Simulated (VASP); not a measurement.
# TmCd (Pm-3m) in VASP: notebook

Runs on TmCd. Level: PBEsol. Tasks: single point.

Program: VASP 6.6.1. These are calculated values, not measurements. Logs are shortened: lines on timing, memory, paths and dates and some standing lists are left out, and cuts for length are marked.

### Step 1. Starting point

It takes space group Pm-3m (No. 221, cubic). The conventional cell has a = 3.645 Å, b = 3.645 Å, c = 3.645 Å, α = 90.00°, β = 90.00°, γ = 90.00°. Tm (site symmetry m-3m) is surrounded by 8 Cd at 3.16 Å. Cd (site symmetry m-3m) is surrounded by 8 Tm at 3.16 Å.

### Step 2. Single point, PBEsol, collinear spin, ferromagnetic start

INCAR

```
SYSTEM = TmCd
ADDGRID  = .True.       
ALGO     = Normal         ! electronic algorithm
EDIFF    = 1E-6           ! SCF threshold, eV
ENCUT    = 450            ! plane-wave cutoff, eV
GGA      = PS             ! functional
ISIF     = 2              ! what is computed and relaxed
ISMEAR   = -1             ! smearing method
ISPIN    = 2              ! spin polarisation
LASPH    = .True.         ! aspherical terms in the spheres
LCHARG   = .False.        ! write CHGCAR
LMAXMIX  = 6              ! l up to which the mixer works
LORBIT   = 11             ! projections on sites
LREAL    = .False.        ! projectors in reciprocal space
LWAVE    = .False.        ! write WAVECAR
MAGMOM   = 2 0            ! initial moments
NELM     = 100            ! most SCF steps
PREC     = Accurate       ! precision mode
SIGMA    = 0.2            ! smearing width, eV
```

KPOINTS

```
k-points
0
Gamma
  5 5 5
  0 0 0
```

POSCAR

```
TmCd
1.0
    3.6450000000      0.0000000000      0.0000000000
    0.0000000000      3.6450000000      0.0000000000
    0.0000000000      0.0000000000      3.6450000000
Tm Cd
1 1
Direct
    0.5000000000      0.5000000000      0.5000000000
    0.0000000000      0.0000000000      0.0000000000
```

Potentials or basis: VASP PAW PBE potentials, release 64 (Tm, Cd).

On the command line:

```console
$ cat potpaw_PBE.64/Tm/POTCAR potpaw_PBE.64/Cd/POTCAR > POTCAR
$ mpirun -np 1 vasp_std > vasp.out
```

OUTCAR:

```text
SYSTEM = TmCd
   EDIFF = 1E-6
   ENCUT = 450
   GGA = PS
   ISIF = 2
   ISMEAR = -1
   ISPIN = 2
   LASPH = .True.
   LORBIT = 11
   LREAL = .False.
   NELM = 100
   PREC = Accurate

 Found     10 irreducible k-points:

 Following reciprocal coordinates:
            Coordinates               Weight
  0.000000  0.000000  0.000000      1.000000
  0.200000  0.000000  0.000000      6.000000
  0.400000  0.000000  0.000000      6.000000
  0.200000  0.200000  0.000000     12.000000
  0.400000  0.200000  0.000000     24.000000
  0.400000  0.400000  0.000000     12.000000
   k-points           NKPTS =     10   k-points in BZ     NKDIM =     10   number of bands    NBANDS=     22
   number of dos      NEDOS =    301   number of ions     NIONS =      2
   total plane-waves  NPLWV =  21952
   dimension x,y,z NGX =    28 NGY =   28 NGZ =   28
   dimension x,y,z NGXF=    56 NGYF=   56 NGZF=   56
   ions per type =               1   1
   NGX,Y,Z   is equivalent  to a cutoff of  12.77, 12.77, 12.77 a.u.
   NGXF,Y,Z  is equivalent  to a cutoff of  25.54, 25.54, 25.54 a.u.
 SYSTEM =  TmCd
   PREC   = accura    normal or accurate (medium, high low for compatibility)
   ISTART =      0    job   : 0-new  1-cont  2-samecut
   ICHARG =      2    charge: 1-file 2-atom 10-const
   ISPIN  =      2    spin polarized calculation?
   LNONCOLLINEAR =      F non collinear calculations
   LSORBIT =      F    spin-orbit coupling
   LASPH  =      T    aspherical Exc in radial PAW
   ENCUT  =  450.0 eV  33.07 Ry    5.75 a.u.   6.30  6.30  6.30*2*pi/ulx,y,z
   NELM   =    100;   NELMIN=  2; NELMDL= -5     # of ELM steps
   EDIFF  = 0.1E-05   stopping-criterion for ELM
   LREAL  =      F    real-space projection
   EDIFFG = 0.1E-04   stopping-criterion for IOM
   NSW    =      0    number of steps for IOM
   IBRION =     -1    ionic relax: 0-MD 1-quasi-New 2-CG
   NFREE  =      0    steps in history (QN), initial steepest desc. (CG)
   ISIF   =      2    stress and relaxation
   ISYM   =      2    0-nonsym 1-usesym 2-fastsym
   POTIM  = 0.5000    time-step for ionic-motion
   TEBEG  =    0.0;   TEEND  =   0.0 temperature during run
   PSTRESS=    0.0 pullay stress
   NELECT =      35.0000    total number of electrons
   NUPDOWN=      -1.0000    fix difference up-down
   EMIN   =  10.00;   EMAX   =-10.00  energy-range for DOS
   EFERMI =   0.00;   METHOD = LEGACY
   ISMEAR =    -1;   SIGMA  =   0.20  broadening in eV -4-tet -1-fermi 0-gaus
   EFERMI_NEDOS =   21; number of points for ismear=-14 and -15
   IALGO  =     38    algorithm
   IMIX   =      4    mixing-type and parameters
     AMIX     =   0.40;   BMIX     =  1.00
     AMIX_MAG =   1.60;   BMIX_MAG =  1.00
  volume/ion in A,a.u.               =      24.21       163.40
  Fermi-wavevector in a.u.,A,eV,Ry     =   1.469152  2.776294 29.366907  2.158407
  Thomas-Fermi vector in A             =   2.584564
   LORBIT       =     11    0 simple, 1 ext, 2 COOP (PROOUT), +10 PAW based schemes
   GGA     = PS    functional components
   LHFCALC =     F    Hartree Fock is set to
   AEXX    =    0.0000 exact exchange contribution
   IVDW    =     0    specifies the selected vdW correction
   LEPSILON=     F    determine dielectric tensor
   LRPA    =     F    only Hartree local field effects (RPA)
 spin polarized calculation
  energy-cutoff  :      450.00
  volume of cell :       48.43
 maximum number of plane-waves:      1059
 NGX is ok and might be reduce to    28
   NGX = 13   NGY = 13   NGZ = 13

 number of electron      35.0000001 magnetization       1.2863950

 Free energy of the ion-electron system (eV)
  ---------------------------------------------------
  ext. energy  EPLUGINS =         0.00000000
  ---------------------------------------------------
  free energy    TOTEN  =        -6.83119467 eV

  energy without entropy =       -6.05388165  energy(sigma->0) =       -6.44253816

 E-fermi :   2.6998     XC(G=0): -11.0810

 val. band max:        2.6275737936   @ k =   0.4000   0.4000   0.2000
 cond. band min:       2.8021515895   @ k =   0.2000   0.0000   0.0000
 fundamental gap:      0.1745777959
 Fermi energy:         2.6997887329

 spin component 1

 k-point     1 :       0.0000    0.0000    0.0000
  band No.  band energies     occupation
      1     -47.8161      1.00000
      2     -20.9615      1.00000
      3     -20.9615      1.00000
      4     -20.9615      1.00000
      5      -6.2731      1.00000
      6      -6.2731      1.00000
[... 14 lines left out ...]
     21       7.6386      0.00000
     22       7.6395      0.00000

 k-point     2 :       0.2000    0.0000    0.0000
  band No.  band energies     occupation
      1     -47.8131      1.00000
      2     -21.0518      1.00000
      3     -20.9550      1.00000
      4     -20.9550      1.00000
      5      -6.2482      1.00000
      6      -6.1562      1.00000
[... 14 lines left out ...]
     21       5.9887      0.00000
     22       6.9401      0.00000

 k-point     3 :       0.4000    0.0000    0.0000
  band No.  band energies     occupation
      1     -47.8083      1.00000
      2     -21.1939      1.00000
      3     -20.9446      1.00000
      4     -20.9446      1.00000
      5      -6.2074      1.00000
      6      -5.9960      1.00000
[... 14 lines left out ...]
     21       4.8944      0.00002
     22       8.1152      0.00000

 k-point     4 :       0.2000    0.2000    0.0000
  band No.  band energies     occupation
      1     -47.8102      1.00000
      2     -21.0481      1.00000
      3     -21.0370      1.00000
      4     -20.9478      1.00000
      5      -6.1901      1.00000
      6      -6.0799      1.00000
[... 14 lines left out ...]
     21       5.8498      0.00000
     22       7.4948      0.00000

 k-point     5 :       0.4000    0.2000    0.0000
  band No.  band energies     occupation
      1     -47.8055      1.00000
      2     -21.1804      1.00000
      3     -21.0274      1.00000
      4     -20.9361      1.00000
      5      -6.1518      1.00000
      6      -6.1043      1.00000
[... 14 lines left out ...]
     21       5.3514      0.00000
     22       7.4293      0.00000

 k-point     6 :       0.4000    0.4000    0.0000
  band No.  band energies     occupation
      1     -47.8009      1.00000
      2     -21.1604      1.00000
      3     -21.1562      1.00000
      4     -20.9221      1.00000
      5      -6.2541      1.00000
      6      -6.1187      1.00000
[... 14 lines left out ...]
     21       6.2438      0.00000
     22       6.7203      0.00000

 [... further k-points ...]

 spin component 2

 k-point     1 :       0.0000    0.0000    0.0000
  band No.  band energies     occupation
      1     -47.2707      1.00000
      2     -20.5792      1.00000
      3     -20.5792      1.00000
      4     -20.5792      1.00000
      5      -6.2747      1.00000
      6      -6.2747      1.00000
[... 14 lines left out ...]
     21       7.6926      0.00000
     22       7.6933      0.00000

 k-point     2 :       0.2000    0.0000    0.0000
  band No.  band energies     occupation
      1     -47.2675      1.00000
      2     -20.6740      1.00000
      3     -20.5725      1.00000
      4     -20.5725      1.00000
      5      -6.2498      1.00000
      6      -6.1573      1.00000
[... 14 lines left out ...]
     21       6.0729      0.00000
     22       7.0341      0.00000

 k-point     3 :       0.4000    0.0000    0.0000
  band No.  band energies     occupation
      1     -47.2625      1.00000
      2     -20.8227      1.00000
      3     -20.5616      1.00000
      4     -20.5616      1.00000
      5      -6.2091      1.00000
      6      -5.9962      1.00000
[... 14 lines left out ...]
     21       4.9644      0.00001
     22       8.2660      0.00000

 k-point     4 :       0.2000    0.2000    0.0000
  band No.  band energies     occupation
      1     -47.2645      1.00000
      2     -20.6702      1.00000
      3     -20.6582      1.00000
      4     -20.5649      1.00000
      5      -6.1915      1.00000
      6      -6.0812      1.00000
[... 14 lines left out ...]
     21       5.9336      0.00000
     22       7.6182      0.00000

 k-point     5 :       0.4000    0.2000    0.0000
  band No.  band energies     occupation
      1     -47.2595      1.00000
      2     -20.8084      1.00000
      3     -20.6482      1.00000
      4     -20.5526      1.00000
      5      -6.1534      1.00000
      6      -6.1045      1.00000
[... 14 lines left out ...]
     21       5.4298      0.00000
     22       7.5514      0.00000

 k-point     6 :       0.4000    0.4000    0.0000
  band No.  band energies     occupation
      1     -47.2547      1.00000
      2     -20.7872      1.00000
      3     -20.7827      1.00000
      4     -20.5378      1.00000
      5      -6.2540      1.00000
      6      -6.1203      1.00000
[... 14 lines left out ...]
     21       6.3380      0.00000
     22       6.8267      0.00000

 [... further k-points ...]
[... 5 lines left out ...]
  --------------------------------------------------------------------------------------
  -------------------------------------------------------------------------------------
  Total        0.7498310      0.7498310      0.7498310      0.0000000      0.0000000     -0.0000000
  in kB       24.8074069     24.8074069     24.8074069      0.0000000      0.0000000     -0.0000000
  external PRESSURE =      24.8074069 kB  Pullay stress =       0.0000000 kB

 VOLUME and BASIS-vectors are now :
 -----------------------------------------------------------------------------
  energy-cutoff  :      450.00
  volume of cell :       48.43
      direct lattice vectors                 reciprocal lattice vectors
     3.645000000  0.000000000  0.000000000     0.274348422  0.000000000  0.000000000
     0.000000000  3.645000000  0.000000000     0.000000000  0.274348422  0.000000000
     0.000000000  0.000000000  3.645000000     0.000000000  0.000000000  0.274348422

 POSITION                                       TOTAL-FORCE (eV/Angst)
 -----------------------------------------------------------------------------------
      1.82250      1.82250      1.82250         0.000000      0.000000      0.000000
      0.00000      0.00000      0.00000         0.000000      0.000000      0.000000
 -----------------------------------------------------------------------------------
    total drift:                                0.000000      0.000000      0.000000

  FREE ENERGIE OF THE ION-ELECTRON SYSTEM (eV)
  ---------------------------------------------------
  free  energy   TOTEN  =        -6.8311946747 eV

  energy  without entropy=       -6.0538816547  energy(sigma->0) =       -6.44253816

 total charge

# of ion       s       p       d       f       tot
--------------------------------------------------
    1        2.163   5.984   0.392  12.503  21.042
    2        0.620   0.371   9.423   0.000  10.415
--------------------------------------------------
tot          2.783   6.355   9.815  12.503  31.457

 magnetization (x)

# of ion       s       p       d       f       tot
--------------------------------------------------
    1        0.002  -0.012   0.006   1.280   1.276
    2       -0.003  -0.000  -0.001   0.000  -0.004
--------------------------------------------------
tot         -0.001  -0.012   0.005   1.280   1.272
```

Wall time 24 s (1 thread of Intel Xeon 6975P-C (Granite Rapids), shared host); peak memory 0.28 GiB.

These settings aren't checked as converged: the numbers below hold their error.

What came out:

```
Free energy                                           : -6.8312 eV
Pressure                                              : 2.5 GPa
Band gap on the k mesh                                : none (metal or under the smearing width)
Net moment                                            : 1.29 μB per cell
Site moments                                          : Tm +1.28; Cd -0.00 μB
Valence electrons inside the program's atomic spheres : Tm 21.04; Cd 10.41
```

Caveat: the magnetic or orbital state may not be the lowest; the PAW data sets were made with another functional, which shifts forces and pressure a little; spin-orbit coupling is left out, which moves the levels of the heavy elements; without U or exact exchange the f levels are misplaced, which can shift volumes.

### Step 3. Single point, PBEsol, collinear spin, ferromagnetic start

INCAR is that of step 2.

KPOINTS is that of step 2.

POSCAR

```
TmCd
1.0
    3.6450000000      0.0000000000      0.0000000000
    0.0000000000      3.6450000000      0.0000000000
    0.0000000000      0.0000000000      3.6450000000
Tm Cd
1 1
Direct
    0.5373250000      0.4986990000      0.4883390000
   -0.0083900000      0.0003510000     -0.0128780000
```

Potentials or basis: VASP PAW PBE potentials, release 64 (Tm, Cd).

On the command line:

```console
$ cat potpaw_PBE.64/Tm/POTCAR potpaw_PBE.64/Cd/POTCAR > POTCAR
$ mpirun -np 1 vasp_std > vasp.out
```

Run time: 76 s. Hardware: 1 thread of Intel Xeon 6975P-C (Granite Rapids), shared host; peak memory 0.34 GiB.

These settings aren't checked as converged: the numbers below hold their error.

What came out:

* Free energy: -6.7808 eV
* Pressure: 2.6 GPa
* Largest force: 0.604 eV/Å
* Band gap on the k mesh: none (metal or under the smearing width)
* Net moment: 1.29 μB per cell
* Site moments: Tm +1.28; Cd -0.00 μB
* Valence electrons inside the program's atomic spheres: Tm 21.05; Cd 10.42

Caveat: the magnetic or orbital state may not be the lowest; the PAW data sets were made with another functional, which shifts forces and pressure a little; spin-orbit coupling is left out, which moves the levels of the heavy elements; without U or exact exchange the f levels are misplaced, which can shift volumes.

(Continued in part 2 of 2.)
